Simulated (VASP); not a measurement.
# MnSb: the relaxed cell at several levels

Aim: relax MnSb at several levels and hold each cell against experiment. The levels: PBE, LDA, r2SCAN and PBE + D3(BJ). LASPH is on for some levels and off for others; the table marks which. The start is a cell from a database of measured crystal structures.

Method: PBE, spin-polarised from a ferromagnetic start; plane waves and PAW (Mn_pv, Sb), in the first sound run; inputs show where later runs differ, in VASP 6.6.1.

## Step 1: The structure

Before any relaxation, the start is as follows. Symmetry: P6_3/mmc, No. 194, hexagonal system. Conventional cell: a = 4.120 Å, b = 4.120 Å, c = 5.795 Å, α = 90.00°, β = 90.00°, γ = 120.00°. Mn has 6 Sb at 2.79 Å and 2 Mn at 2.90 Å nearest. Sb has 6 Mn at 2.79 Å nearest. Farther neighbours are not listed.

## Step 2: Relaxation with PBE

Properties are meant for the cell that this level of theory prefers, so cell and atoms are relaxed first (ISIF = 3) until forces and stress are small; EDIFFG sets the threshold. PBE, the usual starting point, adds the gradient of the density.

The input, INCAR:

```
SYSTEM = MnSb
PREC = Accurate
ENCUT = 520
EDIFF = 1E-06
NELM = 100
ISMEAR = -1
SIGMA = 0.05
LREAL = .FALSE.
ALGO = Normal
GGA = PE
NBANDS = 26
ISPIN = 2
MAGMOM = 4 4 0 0
LMAXMIX = 4
LORBIT = 11
LWAVE = .FALSE.
LCHARG = .FALSE.
KPAR = 2
IBRION = 2
NSW = 60
ISIF = 3
EDIFFG = -0.01
```

The input, POSCAR:

```
MnSb
1.0
    4.1200000000      0.0000000000      0.0000000000
   -2.0600000000      3.5680246636      0.0000000000
    0.0000000000      0.0000000000      5.7950000000
Mn Sb
2 2
Direct
    0.0000000000      0.0000000000      0.0000000000
    0.0000000000      0.0000000000      0.5000000000
    0.3333333333      0.6666666667      0.2500000000
    0.6666666667      0.3333333333      0.7500000000
```

The input, KPOINTS:

```
Automatic mesh
0
Gamma
6 6 4
0 0 0
```

PAW data sets: Mn_pv and Sb (PBE family, release 64).

On the command line:

```console
$ mpirun -np 2 vasp_std
```

What it wrote:

```text
[banner, memory and clock lines left out]
running    2 mpi-ranks, on    1 nodes
 distrk:  each k-point on    1 cores,    2 groups
 distr:  one band on    1 cores,    1 groups

 POSCAR found type information on POSCAR MnSb
 POSCAR found :  2 types and       4 ions
 LDA part: xc-table for (Slater+PW92), standard interpolation
 POSCAR, INCAR and KPOINTS ok, starting setup
 FFT: planning ... GRIDC
 FFT: planning ... GRID_SOFT
 FFT: planning ... GRID
 WAVECAR not read
 entering main loop
       N       E                     dE             d eps       ncg     rms          rms(c)
DAV:   1     0.312918985078E+03    0.31292E+03   -0.19294E+04  2496   0.140E+03
DAV:   2    -0.106066671430E+02   -0.32353E+03   -0.31259E+03  2252   0.380E+02
DAV:   3    -0.277096300781E+02   -0.17103E+02   -0.16593E+02  2594   0.946E+01
DAV:   4    -0.281003170945E+02   -0.39069E+00   -0.38918E+00  2436   0.137E+01
DAV:   5    -0.281079166085E+02   -0.75995E-02   -0.75986E-02  2530   0.228E+00    0.149E+01
DAV:   6    -0.291019661040E+02   -0.99405E+00   -0.29243E+01  2332   0.532E+01    0.196E+01
DAV:   7    -0.262485030729E+02    0.28535E+01   -0.12248E+01  2298   0.379E+01    0.603E+00
DAV:   8    -0.263456696137E+02   -0.97167E-01   -0.69543E-01  2296   0.489E+00    0.274E+00
DAV:   9    -0.263354340762E+02    0.10236E-01   -0.16482E-01  2336   0.332E+00    0.127E+00
DAV:  10    -0.263376001664E+02   -0.21661E-02   -0.14173E-02  2342   0.807E-01    0.697E-01
DAV:  11    -0.263385572064E+02   -0.95704E-03   -0.19647E-03  2450   0.368E-01    0.322E-01
DAV:  12    -0.263388395589E+02   -0.28235E-03   -0.92196E-04  2438   0.255E-01    0.115E-01
DAV:  13    -0.263388464955E+02   -0.69366E-05   -0.16552E-04  2382   0.959E-02    0.640E-02
DAV:  14    -0.263388572603E+02   -0.10765E-04   -0.41538E-05  2298   0.498E-02    0.219E-02
DAV:  15    -0.263388574598E+02   -0.19952E-06   -0.22532E-06  1902   0.131E-02
   1 F= -.26338857E+02 E0= -.26331160E+02  d E =-.263389E+02  mag=     6.6714
 curvature:   0.00 expect dE= 0.000E+00 dE for cont linesearch  0.000E+00
 trial: gam= 0.00000 g(F)=  0.908E-49 g(S)=  0.640E-01 ort = 0.000E+00 (trialstep = 0.100E+01)
 search vector abs. value=  0.640E-01
 bond charge predicted
       N       E                     dE             d eps       ncg     rms          rms(c)
DAV:   1    -0.280507627876E+02   -0.17119E+01   -0.20328E+01  2282   0.513E+01    0.127E+01
DAV:   2    -0.281843174020E+02   -0.13355E+00   -0.17503E+01  2272   0.454E+01    0.148E+01
DAV:   3    -0.263722841979E+02    0.18120E+01   -0.62618E+00  2260   0.284E+01    0.357E+00
DAV:   4    -0.263846350605E+02   -0.12351E-01   -0.38841E-01  2230   0.336E+00    0.176E+00
DAV:   5    -0.263710440684E+02    0.13591E-01   -0.72151E-02  2360   0.240E+00    0.732E-01
DAV:   6    -0.263709388124E+02    0.10526E-03   -0.56655E-03  2352   0.593E-01    0.373E-01
DAV:   7    -0.263702223784E+02    0.71643E-03   -0.18067E-03  2396   0.379E-01    0.160E-01
DAV:   8    -0.263702246547E+02   -0.22762E-05   -0.22375E-04  2370   0.129E-01    0.607E-02
DAV:   9    -0.263702252503E+02   -0.59564E-06   -0.34122E-05  2264   0.555E-02    0.191E-02
DAV:  10    -0.263702250830E+02    0.16733E-06   -0.36667E-06  2042   0.151E-02
   2 F= -.26370225E+02 E0= -.26361379E+02  d E =-.313676E-01  mag=     6.4517
[...]
3 F= -.26370324E+02 E0= -.26361640E+02  d E =-.314660E-01  mag=     6.4632
[...]
4 F= -.26372475E+02 E0= -.26364124E+02  d E =-.215107E-02  mag=     6.4726
[...]
5 F= -.26373219E+02 E0= -.26365158E+02  d E =-.289511E-02  mag=     6.4803
[...]
6 F= -.26373221E+02 E0= -.26365149E+02  d E =-.289710E-02  mag=     6.4801
 curvature:  -1.02 expect dE=-0.818E-04 dE for cont linesearch -0.797E-07
 trial: gam=-0.00016 g(F)=  0.220E-49 g(S)=  0.799E-04 ort =-0.153E-04 (trialstep = 0.119E+01)
 search vector abs. value=  0.800E-04
 bond charge predicted
       N       E                     dE             d eps       ncg     rms          rms(c)
DAV:   1    -0.263765151439E+02   -0.32947E-02   -0.37861E-02  2264   0.229E+00    0.558E-01
DAV:   2    -0.263767622913E+02   -0.24715E-03   -0.34690E-02  2316   0.215E+00    0.677E-01
DAV:   3    -0.263733082080E+02    0.34541E-02   -0.83131E-03  2304   0.109E+00    0.767E-02
DAV:   4    -0.263732741555E+02    0.34053E-04   -0.47390E-04  2298   0.114E-01    0.567E-02
DAV:   5    -0.263732409692E+02    0.33186E-04   -0.14454E-04  2370   0.108E-01    0.159E-02
DAV:   6    -0.263732409310E+02    0.38270E-07   -0.36141E-06  2116   0.154E-02
   7 F= -.26373241E+02 E0= -.26365284E+02  d E =-.203243E-04  mag=     6.4880
 trial-energy change:   -0.000020  1 .order   -0.000013   -0.000095    0.000069
 step:   0.7633(harm=  0.6935)  dis= 0.00000  next Energy=   -26.373253 (dE=-0.323E-04)
 reached required accuracy - stopping structural energy minimisation
```

It took 78 s on 2 MPI ranks of Intel Xeon 6975P-C (Granite Rapids), shared host; peak memory 0.57 GiB; 2.5 min of CPU time.

Lines that name or quote the potential files are left out of all logs, and their timing lines are given in words.

OUTCAR, selected parts (step 2):

```text
ion  position               nearest neighbor table
   1  0.000  0.000  0.000-   3 2.79   4 2.79   4 2.79   3 2.79   4 2.79   3 2.79   2 2.90   2 2.90

  LATTYP: Found a hexagonal cell.
 ALAT       =     4.1200000000
 C/A-ratio  =     1.4065533981

 Subroutine GETGRP returns: Found 24 space group operations
 (whereof 12 operations were pure point group operations)

The static configuration has the point symmetry D_3d.
 The point group associated with its full space group is D_6h.

 Found     21 irreducible k-points:

   k-points           NKPTS =     21   k-points in BZ     NKDIM =     21   number of bands    NBANDS=     26

   dimension x,y,z NGX =    32 NGY =   32 NGZ =   48
   dimension x,y,z NGXF=    64 NGYF=   64 NGZF=   96

   ENCUT  =  520.0 eV  38.22 Ry    6.18 a.u.   7.66  7.66 10.77*2*pi/ulx,y,z

   NELECT =      36.0000    total number of electrons

 k-points in reciprocal lattice and weights: Automatic mesh
   0.00000000  0.00000000  0.00000000       0.007
   0.16666667  0.00000000  0.00000000       0.042
   0.33333333  0.00000000  0.00000000       0.042
   0.50000000  0.00000000  0.00000000       0.021
   0.16666667  0.16666667  0.00000000       0.042
   0.33333333  0.16666667  0.00000000       0.083
   0.33333333  0.33333333  0.00000000       0.014
   0.00000000  0.00000000  0.25000000       0.014
   0.16666667  0.00000000  0.25000000       0.083
[...]
0.33333333  0.16666667  0.50000000       0.083
   0.33333333  0.33333333  0.50000000       0.014

 average (electrostatic) potential at core
       1 -66.5618       2 -66.5618       3 -84.4171       4 -84.4171

 E-fermi :   8.2814

 spin component 1
 k-point     1 :       0.0000    0.0000    0.0000
  band No.  band energies     occupation
    ...
     15       5.6644      1.00000
     16       5.6644      1.00000
     17       6.5160      1.00000
     18       6.5160      1.00000
     19       8.0040      0.99613
     20       8.7627      0.00007
     21       8.7627      0.00007
     22      10.6804      0.00000
     23      10.6804      0.00000
     24      11.1326      0.00000
    ...

 k-point     2 :       0.1667    0.0000    0.0000
  band No.  band energies     occupation
    ...
     17       6.4710      1.00000
     18       6.5145      1.00000
     19       7.1358      1.00000
     20       7.8995      0.99952
     21       7.9679      0.99811
     22       9.4722      0.00000
     23      10.9124      0.00000
     24      11.1230      0.00000
     25      12.5408      0.00000
     26      13.7381      0.00000

 k-point     3 :       0.3333    0.0000    0.0000
  band No.  band energies     occupation
    ...
     18       6.4063      1.00000
     19       6.5116      1.00000
     20       6.7721      1.00000
     21       7.3806      1.00000
     22       8.1933      0.85346
     23       9.7516      0.00000
     24      11.5113      0.00000
     25      12.0203      0.00000
     26      13.3471      0.00000

 k-point     4 :       0.5000    0.0000    0.0000
  band No.  band energies     occupation
    ...
     18       5.9647      1.00000
     19       6.3664      1.00000
     20       6.4791      1.00000
     21       6.5102      1.00000
     22       7.5873      1.00000
     23       9.2034      0.00000
     24      11.6255      0.00000
     25      11.8598      0.00000
     26      12.8610      0.00000

 k-point     5 :       0.1667    0.1667    0.0000
  band No.  band energies     occupation
    ...
     17       6.1326      1.00000
     18       6.4268      1.00000
     19       6.5061      1.00000
     20       6.8896      1.00000
     21       7.6674      1.00000
     22       9.7069      0.00000
     23       9.8105      0.00000
     24      10.1515      0.00000
     25      12.2922      0.00000
     26      13.5005      0.00000

 k-point     6 :       0.3333    0.1667    0.0000
  band No.  band energies     occupation
    ...
     17       6.1477      1.00000
     18       6.1971      1.00000
     19       6.3977      1.00000
     20       6.4925      1.00000
     21       7.0029      1.00000
     22       8.3327      0.26404
     23       8.9718      0.00000
     24       9.8529      0.00000
     25      11.4246      0.00000
     26      13.0279      0.00000

  Total       -0.0318350     -0.0318350     -0.0375893      0.0000000     -0.0000000      0.0000000
  in kB       -0.6230603     -0.6230603     -0.7356821      0.0000000     -0.0000000      0.0000000
  external PRESSURE =      -0.6606009 kB  Pullay stress =       0.0000000 kB

  energy-cutoff  :      520.00
  volume of cell :       81.86
      direct lattice vectors                 reciprocal lattice vectors
     4.099107256 -0.000000000  0.000000000     0.243955559  0.140847807 -0.000000000
    -2.049553628  3.549931016  0.000000000     0.000000000  0.281695615 -0.000000000
     0.000000000  0.000000000  5.625692062    -0.000000000 -0.000000000  0.177755908

 POSITION                                       TOTAL-FORCE (eV/Angst)
 -----------------------------------------------------------------------------------
     -2.04955      3.54993      5.62569        -0.000000      0.000000      0.000000
     -2.04955      3.54993      2.81285        -0.000000      0.000000      0.000000
     -0.00000      2.36662      1.40642        -0.000000      0.000000     -0.000000
      2.04955      1.18331      4.21927         0.000000     -0.000000     -0.000000
 -----------------------------------------------------------------------------------
    total drift:                               -0.000000      0.000000      0.000000

  FREE ENERGIE OF THE ION-ELECTRON SYSTEM (eV)
  ---------------------------------------------------
  free  energy   TOTEN  =       -26.3732409310 eV

  energy  without entropy=      -26.3573279578  energy(sigma->0) =      -26.36528444

 reached required accuracy - stopping structural energy minimisation

 total charge
# of ion       s       p       d       tot
------------------------------------------
    1        0.284   6.228   5.065  11.577
    2        0.284   6.228   5.065  11.577
    3        1.137   1.283   0.047   2.468
    4        1.137   1.283   0.047   2.468
--------------------------------------------------
tot          2.842  15.022  10.225  28.089

 magnetization (x)
# of ion       s       p       d       tot
------------------------------------------
    1        0.036   0.027   3.217   3.280
    2        0.036   0.027   3.217   3.280
    3        0.009  -0.136   0.007  -0.121
    4        0.009  -0.136   0.007  -0.121
--------------------------------------------------
tot          0.089  -0.218   6.447   6.319

[... 6 further parts left out ...]
```

CONTCAR:

```
MnSb
   1.00000000000000
     4.0991072557475841   -0.0000000000000000    0.0000000000000000
    -2.0495536278737920    3.5499310163225095    0.0000000000000000
     0.0000000000000000    0.0000000000000000    5.6256920624304190
  Mn              Sb
     2     2
Direct
     0.0000000000000000    1.0000000000000000    1.0000000000000000
     0.0000000000000000    1.0000000000000000    0.5000000000000000
     0.3333333332999970    0.6666666667000030    0.2500000000000000
     0.6666666667000030    0.3333333332999970    0.7500000000000000
```

The magnetic state follows from one typed start and may not be the lowest. The k-mesh is coarse for a metal. LASPH is off, so gradient terms of the non-spherical density inside the spheres are left out; for open d or f shells this can shift gaps and moments. The run keeps the 24 symmetry operations of its start, so it cannot find a distortion of lower symmetry.

The steps of the relaxation:

```tsv
step	energy less that of the first step (eV)	largest force (eV/Å)	pressure (GPa)	volume (Å³)
1	0.0000	0.0000	-2.38	85.19
2	-0.0314	0.0000	0.32	81.34
3	-0.0315	0.0000	0.17	81.53
4	-0.0336	0.0000	0.15	81.61
5	-0.0344	0.0000	0.10	81.70
6	-0.0344	0.0000	0.09	81.70
7	-0.0344	0.0000	-0.07	81.86
```

```tsv
conventional cell, symmetrised	before	after	change
a (Å)	4.120	4.099	-0.5 %
b (Å)	4.120	4.099	-0.5 %
c (Å)	5.795	5.626	-2.9 %
volume (Å³/atom)	21.30	20.47	-3.9 %
```

The relaxed structure:

```
Mn Sb
1.0
     4.09911    0.00000    0.00000
    -2.04955    3.54993    0.00000
     0.00000    0.00000    5.62569
Mn Sb
2 2
Direct
  0.00000 0.00000 0.00000
  0.00000 0.00000 0.50000
  0.33333 0.66667 0.25000
  0.66667 0.33333 0.75000
```

This step gave:

```
electrons                                         : 36
bands                                             : 26
irreducible k-points                              : 21
symmetry operations                               : 24
free energy (TOTEN)                               : -26.37 eV
energy at zero smearing                           : -26.37 eV
Fermi energy                                      : 8.281 eV
pressure                                          : -0.06606 GPa
moment of the cell, from the last line of the log : 6.488 μB
metallic                                          : yes
SCF cycles over all ionic steps                   : 58
```

Spin moment in the PAW sphere by atom:

```tsv
atom	spin moment in the PAW sphere (μB)
Mn1	3.28
Mn2	3.28
Sb3	-0.12
Sb4	-0.12
```

It ends with forces that vanish by symmetry and a pressure of -0.07 GPa. The volume lies -3.9 % from that of the database's start, which holds the thermal and zero-point expansion of its experiment. The conventional cell has a = 4.099 and c = 5.626 Å. Against its usual tendency, PBE gives a cell smaller than the listed one. The largest moment is 3.28 μB.

[end of part 1 of 3]

[Lines on the potential files, build, host, timing and source positions are cut from VASP's logs without a mark.]

[Logs are printed without paths, hosts, clocks, repeated set-up lines and the standing remarks that a program may print on its own settings, such as how far it seeks lower states.]

[Hosts, paths, dates, database ids (printed as entryN), source tags and the programs' standing remarks are cut or masked in the printed files.]

[A measured line is paired with the nearest computed mode of its activity, which favours agreement.]

[In band tables of VASP the shares of atoms and orbitals are scaled to a sum of 1 inside the atoms' spheres.]
